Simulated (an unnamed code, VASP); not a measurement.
## Cross-check of AlP between VASP and the unnamed code

Wanted: the spread between two codes on one cell, functional and k mesh. The cell is taken from a series of runs on this material, whose earlier steps may have relaxed, scaled, displaced or heated it; both programs get it as it stands.

Calculated with the unnamed code; plane waves, with VASP 6.6.1 beside it; HSE06.

### Step 1. Set-up

It takes space group P6_3mc (No. 186, hexagonal). The conventional cell has a = 3.836 Å, b = 3.836 Å, c = 6.295 Å, α = 90.00°, β = 90.00°, γ = 120.00°. Nearest to Al lie 4 P at 2.35 to 2.36 Å. P has 4 Al at 2.35 to 2.36 Å nearest. Farther neighbours are not listed.

Structure file:

```xyz
4
Lattice="3.8355 0.0000 0.0000 -1.9178 3.3217 0.0000 0.0000 0.0000 6.2950" Properties=species:S:1:pos:R:3 pbc="T T T"
Al    0.0000    2.2144    0.0004
Al    1.9178    1.1072    3.1479
P     0.0000    2.2144    2.3602
P     1.9178    1.1072    5.5077
```

### Step 2. VASP: single point, HSE06

With cell and atoms fixed, the geometry can't cause a difference; cores, projectors, grids and the points listed under the comparison can.

Lines of VASP's logs that name or quote its potential files are left out.

The run reads the wave functions of an earlier VASP run, which isn't shown here.

File INCAR:

```
SYSTEM = AlP
PREC = Accurate
ENCUT = 400
EDIFF = 1E-06
NELM = 100
ISMEAR = 0
SIGMA = 0.01
LREAL = .FALSE.
ALGO = Normal
LHFCALC = .TRUE.
AEXX = 0.25
GGA = PE
HFSCREEN = 0.208
LASPH = .TRUE.
NBANDS = 14
PRECFOCK = Fast
LORBIT = 11
LWAVE = .FALSE.
LCHARG = .FALSE.
KPAR = 4
NCORE = 2
ISIF = 2
```

File POSCAR:

```
AlP
1.0
    3.8355312887      0.0000000000      0.0000000000
   -1.9177656444      3.3216675330      0.0000000000
    0.0000000000      0.0000000000      6.2949995756
Al P
2 2
Direct
    0.3333333333      0.6666666667      0.0000642820
    0.6666666667      0.3333333333      0.5000642820
    0.3333333333      0.6666666667      0.3749357180
    0.6666666667      0.3333333333      0.8749357180
```

File KPOINTS:

```
Automatic mesh
0
Gamma
4 4 2
0 0 0
```

Potentials, in the order of the species: Al and P (PBE family, release 64).

On the command line:

```console
mpirun -np 8 vasp_std
```

Numbers of over 12 decimals in the logs are rounded to 6 here.

Output:

```text
[banner, memory and clock lines left out]
running    8 mpi-ranks, on    1 nodes
 distrk:  each k-point on    2 cores,    4 groups
 distr:  one band on    2 cores,    1 groups

 POSCAR found type information on POSCAR AlP
 POSCAR found :  2 types and       4 ions
 LDA part: xc-table for (Slater+PW92), standard interpolation
 found WAVECAR, reading the header
 POSCAR, INCAR and KPOINTS ok, starting setup
 FFT: planning ... GRIDC
 FFT: planning ... GRID_SOFT
 FFT: planning ... GRID
 reading WAVECAR
 the WAVECAR file was read successfully
 initial charge from wavefunction
 entering main loop
       N       E                     dE             d eps       ncg     rms          rms(c)
DAV:   1    -0.238941475761E+02   -0.23894E+02   -0.92471E-01   298   0.535E+00    0.125E+01
DAV:   2    -0.239000839557E+02   -0.59364E-02   -0.18491E-02   288   0.818E-01    0.810E+00
DAV:   3    -0.238990738149E+02    0.10101E-02   -0.46560E-04   284   0.154E-01    0.487E+00
DAV:   4    -0.238986593960E+02    0.41442E-03   -0.75697E-05   272   0.555E-02    0.288E+00
DAV:   5    -0.238985132264E+02    0.14617E-03   -0.32762E-05   266   0.337E-02    0.167E+00
DAV:   6    -0.238984634866E+02    0.49740E-04   -0.12569E-05   302   0.207E-02    0.948E-01
DAV:   7    -0.238984473734E+02    0.16113E-04   -0.35627E-06   242   0.118E-02    0.546E-01
DAV:   8    -0.238984414605E+02    0.59128E-05   -0.12401E-06   172   0.753E-03    0.319E-01
DAV:   9    -0.238984399967E+02    0.14638E-05   -0.80314E-07   154   0.620E-03    0.179E-01
DAV:  10    -0.238984394605E+02    0.53623E-06   -0.33148E-07   154   0.421E-03
   1 F= -.23898439E+02 E0= -.23898439E+02  d E =-.187132E-24
```

From OUTCAR (step 2):

```text
ion  position               nearest neighbor table
   1  0.333  0.667  0.000-   4 2.35   4 2.35   4 2.35   3 2.36
   2  0.667  0.333  0.500-   3 2.35   3 2.35   3 2.35   4 2.36
   3  0.333  0.667  0.375-   2 2.35   2 2.35   2 2.35   1 2.36
   4  0.667  0.333  0.875-   1 2.35   1 2.35   1 2.35   2 2.36

  LATTYP: Found a hexagonal cell.
 ALAT       =     3.8355312887
 C/A-ratio  =     1.6412327529

 Subroutine GETGRP returns: Found 12 space group operations
 (whereof  6 operations were pure point group operations)

The static configuration has the point symmetry C_3v.
 The point group associated with its full space group is C_6v.

 Found      8 irreducible k-points:

   k-points           NKPTS =      8   k-points in BZ     NKDIM =     32   number of bands    NBANDS=     14

   dimension x,y,z NGX =    28 NGY =   28 NGZ =   42
   dimension x,y,z NGXF=    56 NGYF=   56 NGZF=   84

   ENCUT  =  400.0 eV  29.40 Ry    5.42 a.u.   6.25  6.25 10.27*2*pi/ulx,y,z

   NELECT =      16.0000    total number of electrons

 k-points in reciprocal lattice and weights: Automatic mesh
   0.00000000  0.00000000  0.00000000       0.031
   0.25000000  0.00000000  0.00000000       0.188
   0.50000000  0.00000000  0.00000000       0.094
   0.25000000  0.25000000  0.00000000       0.188
   0.00000000  0.00000000  0.50000000       0.031
   0.25000000  0.00000000  0.50000000       0.188
   0.50000000  0.00000000  0.50000000       0.094
   0.25000000  0.25000000  0.50000000       0.188

  exchange ACFDT corr.  =         0.00000000  see jH, gK, PRB 81, 115126

 average (electrostatic) potential at core
       1 -70.9641       2 -70.9641       3 -78.8602       4 -78.8602

 E-fermi :   4.4317

 k-point     1 :       0.0000    0.0000    0.0000
  band No.  band energies     occupation
    ...
      4       3.3013      2.00000
      5       3.3013      2.00000
      6       4.2486      2.00000
      7       4.3617      2.00000
      8       4.3617      2.00000
      9       7.6698      0.00000
     10       8.7473      0.00000
     11       9.5230      0.00000
     12       9.5230      0.00000
     13      10.0884      0.00000
    ...

 k-point     2 :       0.2500    0.0000    0.0000
  band No.  band energies     occupation
    ...
      4       0.6036      2.00000
      5       1.6742      2.00000
      6       2.4686      2.00000
      7       3.5706      2.00000
      8       3.8528      2.00000
      9       7.8013      0.00000
     10       9.4907      0.00000
     11       9.7850      0.00000
     12      10.3481      0.00000
     13      10.5634      0.00000
    ...

 k-point     3 :       0.5000    0.0000    0.0000
  band No.  band energies     occupation
    ...
      4      -0.6517      2.00000
      5       0.4294      2.00000
      6       1.8940      2.00000
      7       2.1286      2.00000
      8       3.3955      2.00000
      9       7.0142      0.00000
     10       8.5585      0.00000
     11       9.2886      0.00000
     12      10.0171      0.00000
     13      11.8412      0.00000
    ...

  Total        1.1899852      1.1899852      0.8967421     -0.0000000      0.0000000      0.0000000
  in kB       23.7724944     23.7724944     17.9143365     -0.0000000      0.0000000      0.0000000
  external PRESSURE =      21.8197751 kB  Pullay stress =       0.0000000 kB

  energy-cutoff  :      400.00
  volume of cell :       80.20
      direct lattice vectors                 reciprocal lattice vectors
     3.835531289  0.000000000  0.000000000     0.260720074  0.150526805  0.000000000
    -1.917765644  3.321667533  0.000000000     0.000000000  0.301053609  0.000000000
     0.000000000  0.000000000  6.294999576     0.000000000  0.000000000  0.158856246

 POSITION                                       TOTAL-FORCE (eV/Angst)
 -----------------------------------------------------------------------------------
     -0.00000      2.21445      0.00040        -0.000000      0.000000     -0.020662
      1.91777      1.10722      3.14790         0.000000     -0.000000     -0.020662
     -0.00000      2.21445      2.36022         0.000000      0.000000      0.020662
      1.91777      1.10722      5.50772        -0.000000     -0.000000      0.020662
 -----------------------------------------------------------------------------------
    total drift:                               -0.000000     -0.000000      0.000128

  FREE ENERGIE OF THE ION-ELECTRON SYSTEM (eV)
  ---------------------------------------------------
  free  energy   TOTEN  =       -23.8984394605 eV

  energy  without entropy=      -23.8984394605  energy(sigma->0) =      -23.89843946

 total charge
# of ion       s       p       d       tot
------------------------------------------
    1        0.449   0.408   0.000   0.856
    2        0.449   0.408   0.000   0.856
    3        1.003   1.632   0.000   2.635
    4        1.003   1.632   0.000   2.635
--------------------------------------------------
tot          2.903   4.080   0.000   6.983

[... 3 further parts left out ...]
```

The k-mesh is coarse for exact exchange; levels may shift by about 0.1 eV on a finer one.

### Step 3. The unnamed code: single point, HSE06

Unnamed-code runs on PAW files that the input asks for by source.

The same cell, functional and mesh now go to the unnamed code, which takes its cutoff from its data sets.

File input.yaml:

```yaml
crystal:
  lattice:
    - [3.8355312887, 0.0, 0.0]
    - [-1.9177656444, 3.321667533, 0.0]
    - [0.0, 0.0, 6.2949995756]
  atoms:
    - { symbol: Al, position: [0.3333333333, 0.6666666667, 6.4282e-05] }
    - { symbol: Al, position: [0.6666666667, 0.3333333333, 0.500064282] }
    - { symbol: P, position: [0.3333333333, 0.6666666667, 0.374935718] }
    - { symbol: P, position: [0.6666666667, 0.3333333333, 0.874935718] }
kpoints:
  mp_grid: { grid: [4, 4, 2] }
hamiltonian:
  xc: hse06
  pseudopotentials: { kind: paw, source: dft }
scf:
  occupations: { method: fixed }
  n_extra_bands: 5
  lower_state_search: "off"
  convergence: { dr2_threshold: 1.0e-09 }
output:
  eigenvalues: true
```

On the command line:

```console
dft run input.yaml --threads 8 --pin off --max-ram 18432MiB --backend cpu --events-out ev --progress --plain --runs-dir out
```

Output:

```text
scf.n_extra_bands = 5 over 16 filled bands (N_el = 32.0): the run solves 21 bands
Engine: dft, aarch64-unknown-linux-gnu
Pseudopotentials: kind: paw
Pseudopotential: Al, paw, valence charge 11, recommended cutoff 900 eV (normal), Al.paw
Pseudopotential: P, paw, valence charge 5, recommended cutoff 600 eV (normal), P.paw
Functional definition: HSE06
  parameter a = 0.25
  parameter omega = 0.11/bohr
  exchange = pbe_x - a*pbe_x_sr(omega) + a*exact_x_sr(omega)
  correlation = pbe_c
davidson cushion auto → on  (no smearing: the cushion is to keep the highest requested band from converging to the state above it; pin scf.eigensolver.cushion to override)
Crystal: 4 atoms, lattice volume = 80.201 Å³
Basis set: ecut = 900 eV, 4927 PW (Γ)
Bands: 21, of which v1, the nominal top of the filled ones, is band 16 counted from 1 (15 counted from 0)
Symmetry: 12 space group operations
Space group: P63mc (ITA 186), of the structure as read, at distance tolerance 4.3e-5 Å
k-points: 8 of 32
Non-local potential: Al, projectors of the file, l = 0: 2, l = 1: 2, l = 2: 1
Non-local potential: P, projectors of the file, l = 0: 2, l = 1: 2, l = 2: 1
PAW form: soft (Blöchl's): semilocal exchange-correlation on the pseudo side does not see the compensation charge
PAW frozen core: Al, regenerated for the run's functional, and the local potential with it (the file was generated under x = pbe(κ = 0.804, μ = 0.219515), c = pbe(β = 0.066725))
PAW frozen core: P, regenerated for the run's functional, and the local potential with it (the file was generated under x = pbe(κ = 0.804, μ = 0.219515), c = pbe(β = 0.066725))
PAW one-centre angular grid: Al, 110 points (default); XC on 64 Gauss nodes
PAW one-centre angular grid: P, 110 points (default); XC on 64 Gauss nodes
Initial density: superposition of atomic densities (chi_scale 0.1, normalization cell, long waves kept (reshape's long-wave potential 0.00 eV rms))
Initial wavefunctions: pseudopotential atomic-orbital guess
Functional: x = pbe(κ = 0.804, μ = 0.219515), c = pbe(β = 0.066725), warm-up for x = pbe(κ = 0.804, μ = 0.219515) + 0.25 (exact − pbe) at short range (hse, ω = 0.207870 Å⁻¹), c = pbe(β = 0.066725); HSE06 as pw.x's `hse` composes it (authors' and Libxc's form: `xc: wpbeh`)
SCF iter   1: F=—  HF=-6376.286422 eV  |F-HF|=—  |Δ(HF+E_count)|=         —  Δρ=4.51e-2  dr2=1.83e0  ethr=1.00e-1  ⟨swp⟩=5.1  Hψ=556  notcnv=0
preconditioner: auto → none  [insulator: Δε(μ)=2.373 eV  Ē_g=9.220 eV  n_scr=22 (ndim 8)  ℏωp=16.6 eV  f_vac=0.000]
SCF iter   2: F=—  HF=-6375.896762 eV  |F-HF|=—  |Δ(HF+E_count)|=   3.90e-1  Δρ=1.88e-2  dr2=2.04e-1  ethr=5.73e-3  ⟨swp⟩=3.9  Hψ=462  notcnv=0  defer=1
iter 3 solved again at ethr=5.36e-5 eV; its pass at ethr=6.36e-4 eV (dr2=1.72e-2 eV) is discarded
SCF iter   3: F=—  HF=-6375.887194 eV  |F-HF|=—  |Δ(HF+E_count)|=   9.57e-3  Δρ=5.14e-3  dr2=1.72e-2  ethr=5.36e-5  ⟨swp⟩=3.1  Hψ=799  notcnv=0
SCF iter   4: F=-6375.888030 eV  HF=-6375.887905 eV  |F-HF|=1.25e-4  |Δ(HF+E_count)|=   7.11e-4  Δρ=7.02e-4  dr2=2.68e-4  ethr=5.36e-5  ⟨swp⟩=3.0  Hψ=389  notcnv=0
SCF 1 stopped early in 4 iterations: F = -6375.888030 eV  dr2 = 2.68e-4
  greatest PAW one-centre occupation: 0.989 electrons in one spin orbital (limit 2), on the Al atom at site 1 (counted from 0), in its partial waves of l = 0
Initial density: handed on by an earlier stage of this run
Initial wavefunctions: those handed on with the density
Functional: x = pbe(κ = 0.804, μ = 0.219515) + 0.25 (exact − pbe) at short range (hse, ω = 0.207870 Å⁻¹), c = pbe(β = 0.066725); HSE06 as pw.x's `hse` composes it (authors' and Libxc's form: `xc: wpbeh`)
Exchange kernel: α = 0.2500, screened, ω = 0.2079 Å⁻¹, Wigner–Seitz truncation, v(0) = 1014.1549 eV·Å³, q-mesh 4×4×2, nearest image of the exchange supercell L = 12.59 Å, pair-density grid 24×24×40, without the augmentation charges, whose exchange is taken in its separable form by FFT convolution over the k-point mesh (sized by the pseudopotential files, 36×36×64 at the most), smooth part of the exact exchange by density-matrix convolution
Frozen-core exchange: fock
SCF iter   1: F=—  HF=-6377.952448 eV  |F-HF|=—  |Δ(HF+E_count)|=         —  Δρ=4.89e-3  dr2=8.70e-3  ethr=8.36e-6  ⟨swp⟩=6.2  Hψ=795  notcnv=0
preconditioner: auto → none  [insulator: Δε(μ)=2.630 eV  Ē_g=10.329 eV  n_scr=22 (ndim 8)  ℏωp=16.6 eV  f_vac=0.008]
SCF iter   2: F=—  HF=-6377.949536 eV  |F-HF|=—  |Δ(HF+E_count)|=   2.91e-3  Δρ=1.52e-3  dr2=1.55e-3  ethr=8.36e-6  ⟨swp⟩=3.0  Hψ=440  notcnv=0
SCF iter   3: F=—  HF=-6377.955136 eV  |F-HF|=—  |Δ(HF+E_count)|=   5.60e-3  Δρ=5.61e-4  dr2=1.52e-4  ethr=3.16e-6  ⟨swp⟩=3.2  Hψ=481  notcnv=0
SCF iter   4: F=—  HF=-6377.955090 eV  |F-HF|=—  |Δ(HF+E_count)|=   4.61e-5  Δρ=3.11e-5  dr2=1.24e-5  ethr=4.29e-7  ⟨swp⟩=3.0  Hψ=397  notcnv=0
SCF iter   5: F=-6377.955203 eV  HF=-6377.955205 eV  |F-HF|=2.56e-6  |Δ(HF+E_count)|=   1.16e-4  Δρ=8.48e-5  dr2=5.29e-6  ethr=1.50e-9  ⟨swp⟩=5.4  Hψ=735  notcnv=0
SCF 2 stopped early in 5 iterations: F = -6377.955203 eV  dr2 = 5.29e-6
hybrid outer 1: dexx = +6.834e-3 eV, tail = 2.28e-5 eV
Exchange kernel: α = 0.2500, screened, ω = 0.2079 Å⁻¹, Wigner–Seitz truncation, v(0) = 1014.1549 eV·Å³, q-mesh 4×4×2, nearest image of the exchange supercell L = 12.59 Å, pair-density grid 24×24×40, without the augmentation charges, whose exchange is taken in its separable form by FFT convolution over the k-point mesh (sized by the pseudopotential files, 36×36×64 at the most), smooth part of the exact exchange by density-matrix convolution
Frozen-core exchange: fock
SCF iter   1: F=—  HF=-6377.955087 eV  |F-HF|=—  |Δ(HF+E_count)|=         —  Δρ=5.26e-5  dr2=6.53e-7  ethr=3.57e-7  ⟨swp⟩=2.2  Hψ=379  notcnv=0
preconditioner: auto → none  [insulator: Δε(μ)=2.659 eV  Ē_g=10.340 eV  n_scr=22 (ndim 8)  ℏωp=16.6 eV  f_vac=0.010]
iter 2 solved again at ethr=1.68e-10 eV; its pass at ethr=1.93e-9 eV (dr2=5.37e-8 eV) is discarded
SCF iter   2: F=—  HF=-6377.955087 eV  |F-HF|=—  |Δ(HF+E_count)|=   3.01e-7  Δρ=1.07e-5  dr2=8.92e-8  ethr=1.68e-10  ⟨swp⟩=2.1  Hψ=930  notcnv=0
SCF iter   3: F=—  HF=-6377.955087 eV  |F-HF|=—  |Δ(HF+E_count)|=   1.83e-8  Δρ=2.07e-6  dr2=2.48e-8  ethr=1.66e-10  ⟨swp⟩=3.0  Hψ=465  notcnv=0
SCF iter   4: F=—  HF=-6377.955087 eV  |F-HF|=—  |Δ(HF+E_count)|=   1.14e-7  Δρ=3.24e-6  dr2=3.88e-9  ethr=8.30e-12  ⟨swp⟩=5.2  Hψ=684  notcnv=0  defer=1
SCF iter   5: F=-6377.955087 eV  HF=-6377.955087 eV  |F-HF|=3.27e-11  |Δ(HF+E_count)|=   2.46e-9  Δρ=4.16e-7  dr2=8.64e-11  ethr=8.30e-12  ⟨swp⟩=3.0  Hψ=511  notcnv=0
SCF 3 converged in 5 iterations: F = -6377.955087 eV  dr2 = 8.64e-11
hybrid outer 2: dexx = +1.098e-7 eV, tail = 1.47e-9 eV, Δε = 1.38e-3 eV (about 2.18e-5 eV left of the loop's levels)
hybrid SCF converged: 2 outer / 10 inner (+4 warm-up), last move |dexx| = 1.10e-7 eV, tail = 1.47e-9 eV
Stability not checked: this state was not tested for a lower state beside it, because the functional holds exact exchange (a hybrid, or Hartree-Fock), whose exchange loop this test does not read (fock_operator; see scf.lower_state_search)
Free energy (F): -6377.955087 eV
Frozen-core exchange: fock
Harris-Foulkes:  -6377.955087 eV  (|F-HF|=3.27e-11)
Internal energy: -6377.955087 eV  (E = F + TS)
E sigma→0 (E₀):  -6377.955087 eV
Fermi energy:    5.681857 eV
--- Per-component energies (eV) ---
  E_band       = -1147.416624
  E_kinetic    = 639.900570
  E_local      = -5421.163593  (includes V_loc(G=0)·N_el)
  E_nonlocal   = 766.572014
  E_hartree    = 1690.496459
  E_xc         = -273.300539
  E_vxc        = -245.215723  (∫ρ·V_xc dr)
  E_exx        = -136.893794  (= α·E_x^exact, valence–valence)
  E_paw        = -1637.770953  (= ΣΔE_a)
  E_vpaw       = 5.284548  (= ΣTr[D̂ρ^β])
  E_aug_tail   = -0.000031  (compensation charges beyond the density's cutoff)
  E_ewald      = -2005.572215
  E_core_change = -0.223006  (= ΣΔE_core)
  E_smearing   = -0.000000  (= −TS)
  E_closure    = -0.000000  (closes the sum)
  Σ components = -6377.955087   (vs F -6377.955087, Δ=0.00e0)
--- Band table (eV; the first three rows and the last of 8) ---
  k-point 0: bands = [... 12 lower, 4.6255, 5.5694, 5.6819, 5.6819, 9.0061, 10.0780, 10.8553, 10.8553, ... 1 higher]
  k-point 1: bands = [... 12 lower, 5.1011, 5.1011, 5.1011, 5.1011, 9.8879, 9.8879, 11.3994, 11.3994, ... 1 higher]
  k-point 2: bands = [... 12 lower, 3.0030, 3.7935, 4.8949, 5.1760, 9.1310, 10.8128, 11.1080, 11.6741, ... 1 higher]
  k-point 7: bands = [... 12 lower, 2.4703, 2.4703, 4.1045, 4.1045, 9.7266, 9.7266, 11.6423, 11.6423, ... 1 higher]
```

Elapsed: 8.9 s, on 8 threads of Arm Neoverse V1, shared host; peak memory 2.7 GiB.

### Step 4. Side by side

Known differences besides the potentials themselves: exact exchange at q = 0 is treated differently, which shows on coarse meshes; VASP keeps PBE cores, the unnamed code makes them for the functional; fixed occupations in the unnamed code, narrow Gaussian smearing in VASP; the data sets hold 32 valence electrons in the unnamed code (on PAW files that the input asks for by source) and 16 in VASP; the cutoff is 900 eV in the unnamed code and 400 eV in VASP; VASP takes a coarser grid for exact exchange (PRECFOCK = Fast). Total energies have different zeros and are not compared.

Compared:

```tsv
quantity	unnamed code	VASP	difference
gap on the k mesh (eV)	2.659	2.652	+0.007
```

A gap on the mesh is an upper bound, since the band edges may lie between its points.

### Step 5. Outcome

| Quantity | Value |
| --- | --- |
| difference in gap on the k mesh (single point, HSE06) | 0.0066 eV |

In words: The difference in gap on the k mesh is 0.0066 eV (single point, HSE06), within the 0.08 eV picked in this series as the mark of a large difference. The data sets hold unlike numbers of valence electrons (32 in the unnamed code and 16 in VASP), so part of the differences may come from the potentials. Such differences can come from data sets, numerical settings and the points named under the comparisons, not from the functional's error against experiment.

[Lines on the potential files, build, host, timing and source positions are cut from VASP's logs without a mark.]

[Logs are printed without paths, hosts, clocks, repeated set-up lines and the standing remarks that a program may print on its own settings, such as how far it seeks lower states.]

[Hosts, paths, dates, database ids (printed as entryN), source tags and the programs' standing remarks are cut or masked in the printed files.]

[VASP runs that did not converge can be left out without a line of their own.]
